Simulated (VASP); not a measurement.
# SrMg2Bi2 (P-3m1) in VASP: further runs, part 2 of 2

VASP 6.6.1. Earlier steps stand in the parts before.

## Step 3: Single point, r2SCAN

This run uses another cell than the first one, of 32.25 Å³/atom.

Input file POSCAR:

```
SrMg2Bi2
1.0
    4.8297130000      0.0000000000      0.0000000000
   -2.4148570000      4.1826540000      0.0000000000
    0.0000000000      0.0000000000      7.9828880000
Sr Mg Bi
1 2 2
Direct
    0.0000000000      0.0000000000      0.0000000000
    0.6666666667      0.3333333333      0.3750440000
    0.3333333333      0.6666666667      0.6249560000
    0.6666666667      0.3333333333      0.7467350000
    0.3333333333      0.6666666667      0.2532650000
```

Input file INCAR.step1:

```
ALGO = Normal ; EDIFF = 1E-4
ENCUT = 520 ; GGA = PE
ISMEAR = -1 ; LASPH = True
LCHARG = False ; LREAL = False
LWAVE = True ; NBANDS = 30
NELM = 60 ; PREC = Accurate
SIGMA = 0.1
```

Input file INCAR.step2:

```
ALGO = Normal ; EDIFF = 1E-6
ENCUT = 520 ; ISIF = 2
ISMEAR = -1 ; ISTART = 1
LASPH = True ; LCHARG = True
LELF = True ; LMIXTAU = True
LREAL = False ; LVHAR = True
LWAVE = False ; METAGGA = R2SCAN
NBANDS = 30 ; NELM = 60
PREC = Accurate ; SIGMA = 0.1
```

Input file KPOINTS:

```
k-points
0
Gamma
  6 6 3
```

Potentials or basis: VASP PAW PBE potentials, release 64 (Sr_sv, Mg, Bi_d).

Started as:

```bash
cat potpaw_PBE.64/Sr_sv/POTCAR potpaw_PBE.64/Mg/POTCAR potpaw_PBE.64/Bi_d/POTCAR > POTCAR
cp INCAR.step1 INCAR
mpirun -np 1 vasp_std > vasp.out
cp INCAR.step2 INCAR
mpirun -np 1 vasp_std > vasp.out
```

Run time: 11 min. Hardware: 1 thread of Intel Xeon 8259CL, shared host; peak memory 0.34 GiB.

The run converged. Its results:

* Free energy: -144.1968 eV
* Pressure: -0.3 GPa
* Largest force: 0.079 eV/Å
* Band gap on the k mesh: 1.06 eV

Forces on the atoms (eV/Å):
```
Sr   0.000  0.000  0.000
Mg   0.000  0.000 -0.009
Mg   0.000  0.000  0.009
Bi   0.000  0.000 -0.079
Bi   0.000  0.000  0.079
```

Stress tensor (GPa, compression positive):
```
-0.40  0.00  0.00
 0.00 -0.40  0.00
 0.00  0.00 -0.24
```

Levels at points of the mesh, in eV from the valence-band top:
```csv
k point,band 19,band 20,band 21,band 22,band 23,band 24,band 25,band 26
"(0.00, 0.00, 0.00)",-1.05,-0.02,0.00,0.00,1.06,1.45,2.73,3.16
"(0.50, 0.00, 0.00)",-2.21,-1.68,-1.57,-1.04,1.23,2.83,2.96,4.37
```

Caveat: the PAW data sets were made with another functional, which shifts forces and pressure a little; spin-orbit coupling is left out, which moves the levels of the heavy elements. A k mesh can miss the band edges.

## Step 4: Single point, r2SCAN

This run uses another cell than the first one, of 32.90 Å³/atom.

POSCAR: that of step 3 with these lines changed.

```diff
@@ -2,5 +2,5 @@
 1.0
-    4.8297130000      0.0000000000      0.0000000000
-   -2.4148570000      4.1826540000      0.0000000000
-    0.0000000000      0.0000000000      7.9828880000
+    4.8616987865      0.0000000000      0.0000000000
+   -2.4308498965      4.2103545026      0.0000000000
+    0.0000000000      0.0000000000      8.0357563487
 Sr Mg Bi
```

Input file INCAR.step1:

```
SYSTEM = SrMg2Bi2
  ALGO = Normal
  EDIFF = 1E-4
  ENCUT = 520
  GGA = PE
  ISMEAR = -1
  LASPH = .TRUE.
  LCHARG = .FALSE.
  LREAL = .FALSE.
  LWAVE = .TRUE.
  NBANDS = 30
  NELM = 100
  PREC = Accurate
  SIGMA = 0.1
```

Input file INCAR.step2:

```
SYSTEM = SrMg2Bi2
  ALGO = Normal
  EDIFF = 1E-7
  ENCUT = 520
  ISIF = 2
  ISMEAR = -1
  ISTART = 1
  LASPH = .TRUE.
  LCHARG = .FALSE.
  LMIXTAU = .TRUE.
  LREAL = .FALSE.
  LWAVE = .FALSE.
  METAGGA = R2SCAN
  NBANDS = 30
  NELM = 100
  PREC = Accurate
  SIGMA = 0.1
```

Input file KPOINTS:

```
k-points
0
G
  6 6 3
  0 0 0
```

Started as:

```bash
cat potpaw_PBE.64/Sr_sv/POTCAR potpaw_PBE.64/Mg/POTCAR potpaw_PBE.64/Bi_d/POTCAR > POTCAR
cp INCAR.step1 INCAR
mpirun -np 1 vasp_std > vasp.out
cp INCAR.step2 INCAR
mpirun -np 1 vasp_std > vasp.out
```

Run time: 11 min. Hardware: 1 thread of Intel Xeon 8259CL, shared host; peak memory 0.34 GiB.

Results (log left out):

| Property | Result |
| --- | --- |
| Free energy | -144.1834 eV |
| Pressure | -1.1 GPa |
| Largest force | 0.115 eV/Å |
| Band gap on the k mesh | 0.98 eV |

Forces in eV/Å, atoms in the order of the input:
```
Sr   0.000  0.000  0.000
Mg   0.000  0.000 -0.002
Mg   0.000  0.000  0.002
Bi   0.000  0.000 -0.115
Bi   0.000  0.000  0.115
```

Stress tensor (GPa, compression positive):
```
-1.10  0.00  0.00
 0.00 -1.10  0.00
 0.00  0.00 -0.95
```

Levels at points of the mesh, in eV from the valence-band top:
| k point | band 19 | band 20 | band 21 | band 22 | band 23 | band 24 | band 25 | band 26 |
| --- | --- | --- | --- | --- | --- | --- | --- | --- |
| (0.00, 0.00, 0.00) | -1.02 | -0.02 | 0.00 | 0.00 | 0.98 | 1.40 | 2.72 | 3.15 |
| (0.50, 0.00, 0.00) | -2.17 | -1.64 | -1.54 | -1.01 | 1.24 | 2.78 | 2.93 | 4.33 |

Caveat: the PAW data sets were made with another functional, which shifts forces and pressure a little; spin-orbit coupling is left out, which moves the levels of the heavy elements.

## Step 5: Single point, r2SCAN

This run uses another cell than the first one, of 33.54 Å³/atom.

POSCAR: that of step 4 with these lines changed.

```diff
@@ -2,5 +2,5 @@
 1.0
-    4.8616987865      0.0000000000      0.0000000000
-   -2.4308498965      4.2103545026      0.0000000000
-    0.0000000000      0.0000000000      8.0357563487
+    4.8932691437      0.0000000000      0.0000000000
+   -2.4466350784      4.2376952330      0.0000000000
+    0.0000000000      0.0000000000      8.0879380468
 Sr Mg Bi
```

Input file INCAR.step1:

```
ALGO = Normal ; EDIFF = 1E-4
ENCUT = 520 ; GGA = PE
ISMEAR = -1 ; LASPH = True
LCHARG = False ; LREAL = False
LWAVE = True ; NBANDS = 30
NELM = 60 ; PREC = Accurate
SIGMA = 0.1
```

Input file INCAR.step2:

```
ALGO = Normal ; EDIFF = 1E-6
ENCUT = 520 ; ISIF = 2
ISMEAR = -1 ; ISTART = 1
LASPH = True ; LCHARG = False
LMIXTAU = True ; LREAL = False
LWAVE = False ; METAGGA = R2SCAN
NBANDS = 30 ; NELM = 60
PREC = Accurate ; SIGMA = 0.1
```

Input file KPOINTS:

```
k-points
0
Gamma
  6 6 3
```

Started as:

```bash
cat potpaw_PBE.64/Sr_sv/POTCAR potpaw_PBE.64/Mg/POTCAR potpaw_PBE.64/Bi_d/POTCAR > POTCAR
cp INCAR.step1 INCAR
mpirun -np 1 vasp_std > vasp.out
cp INCAR.step2 INCAR
mpirun -np 1 vasp_std > vasp.out
```

Wall time 7.3 min (1 thread of Intel Xeon 8259CL, shared host); peak memory 0.35 GiB.

Results (log left out):

```
Free energy            : -144.1565 eV
Pressure               : -1.7 GPa
Largest force          : 0.149 eV/Å
Band gap on the k mesh : 0.90 eV
```

Forces in eV/Å, atoms in the order of the input:
```
Sr   0.000  0.000  0.000
Mg   0.000  0.000  0.006
Mg   0.000  0.000 -0.006
Bi   0.000  0.000 -0.149
Bi   0.000  0.000  0.149
```

Stress tensor (GPa, compression positive):
```
-1.73  0.00  0.00
 0.00 -1.73  0.00
 0.00  0.00 -1.59
```

Levels at points of the mesh, in eV from the valence-band top:
```tsv
k point	band 19	band 20	band 21	band 22	band 23	band 24	band 25	band 26
(0.00, 0.00, 0.00)	-1.00	-0.02	0.00	0.00	0.90	1.34	2.72	3.14
(0.50, 0.00, 0.00)	-2.14	-1.60	-1.51	-0.99	1.25	2.73	2.89	4.29
```

Caveat: the PAW data sets were made with another functional, which shifts forces and pressure a little; spin-orbit coupling is left out, which moves the levels of the heavy elements. A k mesh can miss the band edges.

## Step 6: Single point, r2SCAN

This run uses another cell than the first one, of 34.19 Å³/atom.

POSCAR: that of step 5 with these lines changed.

```diff
@@ -2,5 +2,5 @@
 1.0
-    4.8932691437      0.0000000000      0.0000000000
-   -2.4466350784      4.2376952330      0.0000000000
-    0.0000000000      0.0000000000      8.0879380468
+    4.9244373034      0.0000000000      0.0000000000
+   -2.4622191615      4.2646876502      0.0000000000
+    0.0000000000      0.0000000000      8.1394549648
 Sr Mg Bi
```

Input file INCAR.step1:

```
PREC = Accurate
ENCUT = 520
ISMEAR = -1
SIGMA = 0.1
LREAL = False
LASPH = True
NELM = 80
NBANDS = 30
GGA = PE
ALGO = Normal
EDIFF = 1E-4
LWAVE = True
LCHARG = False
```

Input file INCAR.step2:

```
PREC = Accurate
ENCUT = 520
EDIFF = 1E-6
ISMEAR = -1
SIGMA = 0.1
LREAL = False
LASPH = True
NELM = 80
ALGO = Normal
ISIF = 2
LWAVE = False
LCHARG = False
METAGGA = R2SCAN
LMIXTAU = True
NBANDS = 30
ISTART = 1
```

Input file KPOINTS:

```
Automatic mesh
0
Gamma
  6 6 3
```

Potentials or basis: VASP PAW PBE potentials, release 64 (Sr_sv, Mg, Bi_d).

Started as:

```bash
cat potpaw_PBE.64/Sr_sv/POTCAR potpaw_PBE.64/Mg/POTCAR potpaw_PBE.64/Bi_d/POTCAR > POTCAR
cp INCAR.step1 INCAR
mpirun -np 1 vasp_std > vasp.out
cp INCAR.step2 INCAR
mpirun -np 1 vasp_std > vasp.out
```

Run time: 8.3 min. Hardware: 1 thread of Intel Xeon 8259CL, shared host; peak memory 0.4 GiB.

Results (log left out):

```
Free energy            : -144.1174 eV
Pressure               : -2.3 GPa
Largest force          : 0.180 eV/Å
Band gap on the k mesh : 0.82 eV
```

Forces in eV/Å, atoms in the order of the input:
```
Sr   0.000  0.000  0.000
Mg   0.000  0.000  0.013
Mg   0.000  0.000 -0.013
Bi   0.000  0.000 -0.180
Bi   0.000  0.000  0.180
```

Stress tensor (GPa, compression positive):
```
-2.31  0.00  0.00
 0.00 -2.31  0.00
 0.00  0.00 -2.18
```

Levels at points of the mesh, in eV from the valence-band top:
```tsv
k point	band 18	band 19	band 20	band 21	band 22	band 23	band 24	band 25	band 26	band 27
(0.00, 0.00, 0.00)	-0.97	-0.97	-0.02	0.00	0.00	0.82	1.29	2.72	3.12	3.12
(0.50, 0.00, 0.00)	-3.18	-2.10	-1.57	-1.48	-0.96	1.26	2.67	2.86	4.24	4.34
```

Caveat: the PAW data sets were made with another functional, which shifts forces and pressure a little; spin-orbit coupling is left out, which moves the levels of the heavy elements. A k mesh can miss the band edges.

## Step 7: Overview

```csv
cell,gap on the mesh (eV),pressure (GPa),largest force (eV/Å)
"a = 4.797, b = 4.797, c = 7.929 Å, angles 90.0, 90.0, 120.0°, 5 atoms",1.15,0.4,0.04
"a = 4.830, b = 4.830, c = 7.983 Å, angles 90.0, 90.0, 120.0°, 5 atoms",1.06,-0.3,0.08
"a = 4.862, b = 4.862, c = 8.036 Å, angles 90.0, 90.0, 120.0°, 5 atoms",0.98,-1.1,0.12
"a = 4.893, b = 4.893, c = 8.088 Å, angles 90.0, 90.0, 120.0°, 5 atoms",0.90,-1.7,0.15
"a = 4.924, b = 4.924, c = 8.139 Å, angles 90.0, 90.0, 120.0°, 5 atoms",0.82,-2.3,0.18
```

Alike in all rows: task single point; level r2SCAN; potentials or basis VASP PAW PBE potentials, release 64 (Sr_sv, Mg, Bi_d); no spin polarisation; k mesh 6 × 6 × 3; cutoff (eV) 520; smearing fermi-dirac 0.1 eV.

Caveats: the PAW data sets were made with another functional, which shifts forces and pressure a little; spin-orbit coupling is left out, which moves the levels of the heavy elements.

Total energies depend on the potentials used, so only differences within one code and one set of settings carry meaning.
